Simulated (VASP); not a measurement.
# CsCdN3O6 (R3) in VASP: a series of runs, part 2 of 2

VASP 6.6.1. Earlier steps stand in the parts before.

**3. Electric field gradients, r2SCAN**

The input, POSCAR:

```
CsCdN3O6
1.0
    3.8652500000      2.2316031280      3.1390000000
   -3.8652500000      2.2316031280      3.1390000000
    0.0000000000     -4.4632062560      3.1390000000
Cs Cd N O
1 1 3 6
Direct
    0.5556034078      0.5556034078      0.5556034078
    0.0199987951      0.0199987951      0.0199987951
    0.0399690096      0.0712222770      0.4721478092
    0.4721478092      0.0399690096      0.0712222770
    0.0712222770      0.4721478092      0.0399690096
    0.8505694525      0.0663292504      0.6043421839
    0.6043421839      0.8505694525      0.0663292504
    0.0663292504      0.6043421839      0.8505694525
    0.2404380137      0.0682813412      0.5819984597
    0.5819984597      0.2404380137      0.0682813412
    0.0682813412      0.5819984597      0.2404380137
```

The input, INCAR.step1:

```
SYSTEM = CsCdN3O6
PREC = Accurate
ENCUT = 520
ISMEAR = -1
SIGMA = 0.02
LREAL = .FALSE.
LASPH = .TRUE.
NELM = 100
NBANDS = 47
GGA = PE
ALGO = Normal
EDIFF = 1E-4
LWAVE = .TRUE.
LCHARG = .FALSE.
```

The input, INCAR.step2:

```
SYSTEM = CsCdN3O6
PREC = Accurate
ENCUT = 520
EDIFF = 1E-8
ISMEAR = -1
SIGMA = 0.02
LREAL = .FALSE.
LASPH = .TRUE.
NELM = 100
ALGO = Normal
ISIF = 2
LWAVE = .FALSE.
LCHARG = .FALSE.
METAGGA = R2SCAN
LMIXTAU = .TRUE.
LEFG = .TRUE.
NBANDS = 47
ISTART = 1
```

The input, KPOINTS:

```
regular mesh
0
G
  4 4 4
  0 0 0
```

Potentials or basis: VASP PAW PBE potentials, release 64 (Cs_sv, Cd, N, O).

Started as:

```sh
$ cat potpaw_PBE.64/Cs_sv/POTCAR potpaw_PBE.64/Cd/POTCAR potpaw_PBE.64/N/POTCAR potpaw_PBE.64/O/POTCAR > POTCAR
$ cp INCAR.step1 INCAR
$ mpirun -np 1 vasp_std > vasp.out
$ cp INCAR.step2 INCAR
$ mpirun -np 1 vasp_std > vasp.out
```

OUTCAR:

```text
SYSTEM = CsCdN3O6
   PREC = Accurate
   ENCUT = 520
   EDIFF = 1E-8
   ISMEAR = -1
   LREAL = .FALSE.
   LASPH = .TRUE.
   NELM = 100
   ISIF = 2
   METAGGA = R2SCAN
   ISTART = 1

 ion  position               nearest neighbor table
   1  0.556  0.556  0.556-
   2  0.020  0.020  0.020-   8 2.46   7 2.46   6 2.46   4 2.48   5 2.48   3 2.48  10 2.69  11 2.69
                             9 2.69
   3  0.040  0.071  0.472-   9 1.25   6 1.26   2 2.48
   4  0.472  0.040  0.071-  10 1.25   7 1.26   2 2.48
   5  0.071  0.472  0.040-  11 1.25   8 1.26   2 2.48
   6  0.851  0.066  0.604-   3 1.26   2 2.46
   7  0.604  0.851  0.066-   4 1.26   2 2.46
   8  0.066  0.604  0.851-   5 1.26   2 2.46
   9  0.240  0.068  0.582-   3 1.25   2 2.69
  10  0.582  0.240  0.068-   4 1.25   2 2.69
  11  0.068  0.582  0.240-   5 1.25   2 2.69

  LATTYP: Found a trigonal (rhomboedric) cell.
 ALAT       =     5.4565127218
 COS(alpha) =    -0.0035865427

  Lattice vectors:

 A1 = (   3.8652500000,   2.2316031280,   3.1390000000)
 A2 = (  -3.8652500000,   2.2316031280,   3.1390000000)
 A3 = (   0.0000000000,  -4.4632062560,   3.1390000000)
[... 933 lines left out ...]
 ion       V_xx      V_yy      V_zz      V_xy      V_xz      V_yz
---------------------------------------------------------------------
   1       1.657     1.657    -3.313     0.000    -0.000     0.000
   2      13.444    13.444   -26.887     0.000    -0.000     0.000
   3      53.293   -49.161    -4.131    -0.457   -23.019    77.428
   4     -23.943    28.075    -4.131   -44.135   -55.545   -58.649
   5     -23.152    27.284    -4.131    44.592    78.565   -18.779
   6      20.792    84.104  -104.896    95.918   -63.727    77.832
   7     151.343   -46.447  -104.896   -20.544   -35.541   -94.105
   8     -14.791   119.687  -104.896   -75.374    99.268    16.273
   9      58.279  -157.582    99.303   -79.011    67.908    37.505
  10    -172.042    72.739    99.303   -53.965   -66.434    40.058
  11     -35.191   -64.112    99.303   132.976    -1.474   -77.563
---------------------------------------------------------------------

 Electric field gradients after diagonalization (V/A^2)
 (convention: |V_zz| > |V_xx| > |V_yy|)
----------------------------------------------------------------------
 ion       V_xx      V_yy      V_zz     asymmetry (V_yy - V_xx)/ V_zz
----------------------------------------------------------------------
   1       1.657     1.657    -3.313       0.000
   2      13.444    13.444   -26.887       0.000
   3      72.828    35.588  -108.416       0.343
   4      72.828    35.588  -108.416       0.343
   5      72.828    35.588  -108.416       0.343
   6     156.530    22.717  -179.247       0.747
   7     156.530    22.717  -179.247       0.747
   8     156.530    22.717  -179.247       0.747
   9     150.853    43.897  -194.750       0.549
  10     150.853    43.897  -194.750       0.549
  11     150.853    43.897  -194.750       0.549
----------------------------------------------------------------------

           NMR quadrupolar parameters

 Cq : quadrupolar parameter    Cq=e*Q*V_zz/h
 eta: asymmetry parameters     (V_yy - V_xx)/ V_zz
 Q  : nuclear electric quadrupole moment in mb (millibarn)
----------------------------------------------------------------------
 ion       Cq(MHz)       eta       Q (mb)
----------------------------------------------------------------------
   1      -0.008       0.000       1.000
   2      -0.065       0.000       1.000
   3      -0.262       0.343       1.000
   4      -0.262       0.343       1.000
   5      -0.262       0.343       1.000
   6      -0.433       0.747       1.000
   7      -0.433       0.747       1.000
   8      -0.433       0.747       1.000
   9      -0.471       0.549       1.000
  10      -0.471       0.549       1.000
  11      -0.471       0.549       1.000
----------------------------------------------------------------------
```

OSZICAR.step1:

```text
N       E                     dE             d eps       ncg     rms          rms(c)
DAV:   1     0.531274463633E+03    0.53127E+03   -0.38369E+04  1316   0.144E+03
DAV:   2    -0.270882334678E+02   -0.55836E+03   -0.54171E+03  1547   0.346E+02
DAV:   3    -0.680314323572E+02   -0.40943E+02   -0.40651E+02  1586   0.101E+02
DAV:   4    -0.685700914885E+02   -0.53866E+00   -0.53763E+00  1537   0.120E+01
DAV:   5    -0.685839363473E+02   -0.13845E-01   -0.13843E-01  1611   0.179E+00    0.178E+01
DAV:   6    -0.638066092405E+02    0.47773E+01   -0.18198E+01  1629   0.289E+01    0.956E+00
DAV:   7    -0.635779188353E+02    0.22869E+00   -0.24227E+00  1498   0.963E+00    0.546E+00
DAV:   8    -0.635413940219E+02    0.36525E-01   -0.69723E-01  1593   0.429E+00    0.139E+00
DAV:   9    -0.635259777862E+02    0.15416E-01   -0.10569E-01  1600   0.220E+00    0.554E-01
DAV:  10    -0.635271812876E+02   -0.12035E-02   -0.22817E-02  1513   0.951E-01    0.182E-01
DAV:  11    -0.635275115507E+02   -0.33026E-03   -0.20265E-03  1824   0.325E-01    0.743E-02
DAV:  12    -0.635276515103E+02   -0.13996E-03   -0.36030E-04  1379   0.130E-01    0.288E-02
DAV:  13    -0.635276840474E+02   -0.32537E-04   -0.80102E-05   896   0.931E-02
   1 F= -.63527684E+02 E0= -.63527684E+02  d E =-.278275E-10
```

Wall time 3.8 min (1 thread of Intel Xeon 6975P-C (Granite Rapids), shared host); peak memory 0.34 GiB.

Results:

| Item | Value |
| --- | --- |
| Free energy | -116.0137 eV |
| Pressure | 0.0 GPa |
| Largest force | 0.197 eV/Å |
| Band gap on the k mesh | 2.74 eV, indirect (least direct gap 2.76 eV) |

Forces on the atoms (eV/Å):
```
Cs   0.000  0.000  0.019
Cd   0.000  0.000 -0.115
N   -0.042  0.115 -0.154
N   -0.079 -0.094 -0.154
N    0.121 -0.022 -0.154
O    0.019 -0.107  0.083
O    0.083  0.070  0.083
O   -0.102  0.037  0.083
O    0.041 -0.090  0.103
O    0.057  0.080  0.103
O   -0.098  0.010  0.103
```

Electric field gradients, principal values (V/Å²):
```tsv
atom	Vxx	Vyy	Vzz
1 Cs	1.657	1.657	-3.313
2 Cd	13.444	13.444	-26.887
3 N	35.588	72.828	-108.416
4 N	35.588	72.828	-108.416
5 N	35.588	72.828	-108.416
6 O	22.717	156.530	-179.247
7 O	22.717	156.530	-179.247
8 O	22.717	156.530	-179.247
9 O	43.897	150.853	-194.750
10 O	43.897	150.853	-194.750
11 O	43.897	150.853	-194.750
```

Caveat: the standard files for N, O and F lose accuracy on very short bonds; the PAW data sets were made with another functional, which shifts forces and pressure a little; spin-orbit coupling is left out, which moves the levels of the heavy elements. A k mesh can miss the band edges.
